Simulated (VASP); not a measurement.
# TbHg (Pm-3m) in VASP: settings compared, part 2 of 2

VASP 6.6.1. The steps go on from the part before.

## Step 3: Electric field gradients, r2SCAN, collinear spin, ferromagnetic start

The input, POSCAR:

```
TbHg
1.0
    3.6900000000      0.0000000000      0.0000000000
    0.0000000000      3.6900000000      0.0000000000
    0.0000000000      0.0000000000      3.6900000000
Tb Hg
1 1
Direct
    0.5000000000      0.5000000000      0.5000000000
    0.0000000000      0.0000000000      0.0000000000
```

The input, INCAR.step1:

```
SYSTEM = TbHg
PREC     = Accurate       ! precision mode
ENCUT    = 520            ! plane-wave cutoff, eV
ISMEAR   = -1             ! smearing method
SIGMA    = 0.05           ! smearing width, eV
LREAL    = .FALSE.        ! projectors in reciprocal space
LASPH    = .TRUE.         ! aspherical terms in the spheres
NELM     = 150            ! most SCF steps
ISPIN    = 2              ! spin polarisation
MAGMOM   = 6 0            ! initial moments
LMAXMIX  = 6              ! l up to which the mixer works
NBANDS   = 26             ! bands
GGA      = PE             ! functional
ALGO     = Normal         ! electronic algorithm
EDIFF    = 1E-4           ! SCF threshold, eV
LWAVE    = .TRUE.         ! write WAVECAR
LCHARG   = .FALSE.        ! write CHGCAR
```

The input, INCAR.step2:

```
SYSTEM = TbHg
PREC     = Accurate       ! precision mode
ENCUT    = 520            ! plane-wave cutoff, eV
EDIFF    = 1E-8           ! SCF threshold, eV
ISMEAR   = -1             ! smearing method
SIGMA    = 0.05           ! smearing width, eV
LREAL    = .FALSE.        ! projectors in reciprocal space
LASPH    = .TRUE.         ! aspherical terms in the spheres
NELM     = 150            ! most SCF steps
ALGO     = Normal         ! electronic algorithm
ISIF     = 2              ! what is computed and relaxed
LWAVE    = .FALSE.        ! write WAVECAR
LCHARG   = .FALSE.        ! write CHGCAR
ISPIN    = 2              ! spin polarisation
MAGMOM   = 6 0            ! initial moments
LORBIT   = 11             ! projections on sites
LMAXMIX  = 6              ! l up to which the mixer works
METAGGA  = R2SCAN         ! meta-GGA
LMIXTAU  = .TRUE.       
LEFG     = .TRUE.       
NBANDS   = 26             ! bands
ISTART   = 1
```

The input, KPOINTS:

```
regular mesh
0
G
  9 9 9
  0 0 0
```

Potentials or basis: VASP PAW PBE potentials, release 64 (Tb, Hg).

Started as:

```console
cat potpaw_PBE.64/Tb/POTCAR potpaw_PBE.64/Hg/POTCAR > POTCAR
cp INCAR.step1 INCAR
mpirun -np 1 vasp_std > vasp.out
cp INCAR.step2 INCAR
mpirun -np 1 vasp_std > vasp.out
```

OUTCAR:

```text
SYSTEM = TbHg
   PREC = Accurate
   ENCUT = 520
   EDIFF = 1E-8
   ISMEAR = -1
   LREAL = .FALSE.
   LASPH = .TRUE.
   NELM = 150
   ISIF = 2
   ISPIN = 2
   LORBIT = 11
   METAGGA = R2SCAN
   ISTART = 1

 ion  position               nearest neighbor table
   1  0.500  0.500  0.500-   2 3.20   2 3.20   2 3.20   2 3.20   2 3.20   2 3.20   2 3.20   2 3.20

   2  0.000  0.000  0.000-   1 3.20   1 3.20   1 3.20   1 3.20   1 3.20   1 3.20   1 3.20   1 3.20

  LATTYP: Found a simple cubic cell.
 ALAT       =     3.6900000000

  Lattice vectors:

 A1 = (   3.6900000000,   0.0000000000,   0.0000000000)
 A2 = (   0.0000000000,   3.6900000000,   0.0000000000)
 A3 = (   0.0000000000,   0.0000000000,   3.6900000000)

Analysis of symmetry for initial positions (statically):
=====================================================================
 Subroutine PRICEL returns:
 Original cell was already a primitive cell.

 Routine SETGRP: Setting up the symmetry group for a
 simple cubic supercell.

 Subroutine GETGRP returns: Found 48 space group operations
 (whereof 48 operations were pure point group operations)
 out of a pool of 48 trial point group operations.

The static configuration has the point symmetry O_h .

Analysis of symmetry for dynamics (positions and initial velocities):
=====================================================================
 Subroutine PRICEL returns:
 Original cell was already a primitive cell.

 Routine SETGRP: Setting up the symmetry group for a
 simple cubic supercell.

 Subroutine GETGRP returns: Found 48 space group operations
 (whereof 48 operations were pure point group operations)
 out of a pool of 48 trial point group operations.

The dynamic configuration has the point symmetry O_h .

Analysis of structural, dynamic, and magnetic symmetry:
=====================================================================
 Subroutine PRICEL returns:
 Original cell was already a primitive cell.

 Routine SETGRP: Setting up the symmetry group for a
 simple cubic supercell.

 Subroutine GETGRP returns: Found 48 space group operations
 (whereof 48 operations were pure point group operations)
 out of a pool of 48 trial point group operations.

The overall configuration has the point symmetry O_h .

 Subroutine INISYM returns: Found 48 space group operations
 (whereof 48 operations are pure point group operations),
 and found     1 'primitive' translations

----------------------------------------------------------------------------------------

                                     Primitive cell

  volume of cell :      50.2434

  direct lattice vectors                    reciprocal lattice vectors
     3.690000000  0.000000000  0.000000000     0.271002710  0.000000000  0.000000000
[... 107 lines left out ...]
  volume/ion in A,a.u.               =      25.12       169.53
  Fermi-wavevector in a.u.,A,eV,Ry     =   1.393699  2.633709 26.427919  1.942397
  Thomas-Fermi vector in A             =   2.517320
   LORBIT       =     11    0 simple, 1 ext, 2 COOP (PROOUT), +10 PAW based schemes
   METAGGA = R2SCAN    functional components
   LHFCALC =     F    Hartree Fock is set to
   AEXX    =    0.0000 exact exchange contribution
   IVDW    =     0    specifies the selected vdW correction
   LEPSILON=     F    determine dielectric tensor
   LRPA    =     F    only Hartree local field effects (RPA)
 spin polarized calculation
  energy-cutoff  :      520.00
  volume of cell :       50.24
 maximum number of plane-waves:      1369
 NGX is ok and might be reduce to    28
   NGX = 13   NGY = 13   NGZ = 13

 number of electron      31.0000011 magnetization       6.6336601

 Free energy of the ion-electron system (eV)
  ---------------------------------------------------
  ext. energy  EPLUGINS =         0.00000000
  ---------------------------------------------------
  free energy    TOTEN  =       -89.49085856 eV

  energy without entropy =      -89.46770704  energy(sigma->0) =      -89.47928280

 E-fermi :   3.6526     XC(G=0): -11.7490

 val. band max:        3.6426698417   @ k =   0.3333   0.2222   0.1111
 cond. band min:       3.6530115638   @ k =   0.2222   0.0000   0.0000
 fundamental gap:      0.0103417221
 Fermi energy:         3.6525820268

 spin component 1

 k-point     1 :       0.0000    0.0000    0.0000
  band No.  band energies     occupation
      1     -45.0257      1.00000
      2     -20.7538      1.00000
      3     -20.7538      1.00000
      4     -20.7537      1.00000
      5      -4.8554      1.00000
      6      -4.5243      1.00000
[... 685 lines left out ...]
     25      11.3195      0.00000
     26      13.0680      0.00000

 [... further k-points ...]

 spin component 2

 k-point     1 :       0.0000    0.0000    0.0000
  band No.  band energies     occupation
      1     -41.6506      1.00000
      2     -18.3554      1.00000
      3     -18.3547      1.00000
      4     -18.3547      1.00000
      5      -4.4368      1.00000
      6      -4.4368      1.00000
[... 685 lines left out ...]
     25      12.5019      0.00000
     26      13.6976      0.00000

 [... further k-points ...]
[... 5 lines left out ...]
  --------------------------------------------------------------------------------------
  -------------------------------------------------------------------------------------
  Total        0.3788383      0.3788383      0.3788383     -0.0000000      0.0000000      0.0000000
  in kB       12.0805114     12.0805114     12.0805114     -0.0000000      0.0000000      0.0000000
  external PRESSURE =      12.0805114 kB  Pullay stress =       0.0000000 kB

 VOLUME and BASIS-vectors are now :
 -----------------------------------------------------------------------------
  energy-cutoff  :      520.00
  volume of cell :       50.24
      direct lattice vectors                 reciprocal lattice vectors
     3.690000000  0.000000000  0.000000000     0.271002710  0.000000000  0.000000000
     0.000000000  3.690000000  0.000000000     0.000000000  0.271002710  0.000000000
     0.000000000  0.000000000  3.690000000     0.000000000  0.000000000  0.271002710

 POSITION                                       TOTAL-FORCE (eV/Angst)
 -----------------------------------------------------------------------------------
      1.84500      1.84500      1.84500         0.000000      0.000000      0.000000
      0.00000      0.00000      0.00000         0.000000      0.000000      0.000000
 -----------------------------------------------------------------------------------
    total drift:                                0.000000      0.000000      0.000000

  FREE ENERGIE OF THE ION-ELECTRON SYSTEM (eV)
  ---------------------------------------------------
  free  energy   TOTEN  =       -89.4908585570 eV

  energy  without entropy=      -89.4677070383  energy(sigma->0) =      -89.47928280

 Electric field gradients (V/A^2)
---------------------------------------------------------------------
 ion       V_xx      V_yy      V_zz      V_xy      V_xz      V_yz
---------------------------------------------------------------------
   1       0.000    -0.000    -0.000     0.000    -0.000    -0.000
   2      -0.000    -0.000    -0.000     0.000    -0.000    -0.000
---------------------------------------------------------------------

 Electric field gradients after diagonalization (V/A^2)
 (convention: |V_zz| > |V_xx| > |V_yy|)
----------------------------------------------------------------------
 ion       V_xx      V_yy      V_zz     asymmetry (V_yy - V_xx)/ V_zz
----------------------------------------------------------------------
   1      -0.000    -0.000     0.000       0.467
   2      -0.000    -0.000    -0.000      -0.644
----------------------------------------------------------------------

           NMR quadrupolar parameters

 Cq : quadrupolar parameter    Cq=e*Q*V_zz/h
 eta: asymmetry parameters     (V_yy - V_xx)/ V_zz
 Q  : nuclear electric quadrupole moment in mb (millibarn)
----------------------------------------------------------------------
 ion       Cq(MHz)       eta       Q (mb)
----------------------------------------------------------------------
   1       0.000       0.467       1.000
   2      -0.000      -0.644       1.000
----------------------------------------------------------------------

 total charge

# of ion       s       p       d       f       tot
--------------------------------------------------
    1        2.054   5.626   0.539   7.987  16.205
    2        0.904   0.494   9.215   0.000  10.613
--------------------------------------------------
tot          2.958   6.120   9.753   7.987  26.818

 magnetization (x)

# of ion       s       p       d       f       tot
--------------------------------------------------
    1       -0.004  -0.062   0.230   5.861   6.026
    2       -0.018   0.031   0.021   0.000   0.034
--------------------------------------------------
tot         -0.022  -0.031   0.251   5.861   6.059
```

Wall time 12 min (1 thread of Intel Xeon Platinum 8259CL at 2.50GHz (Skylake/Cascade Lake), shared host); peak memory 0.25 GiB.

Results:

| Property | Result |
| --- | --- |
| Free energy | -89.4909 eV |
| Pressure | 1.2 GPa |
| Net moment | 6.63 μB per cell |
| Site moments | Tb +6.03; Hg +0.03 μB |
| Largest electric field gradient by atom | zero within the noise of the run |
| Valence electrons inside the program's atomic spheres | Tb 16.20; Hg 10.61 |

Caveat: the magnetic or orbital state may not be the lowest; the PAW data sets were made with another functional, which shifts forces and pressure a little; spin-orbit coupling is left out, which moves the levels of the heavy elements; semilocal functionals describe open f shells poorly, which spoils levels, moments and volumes. The state reached can hang on the start; a lower one may exist.
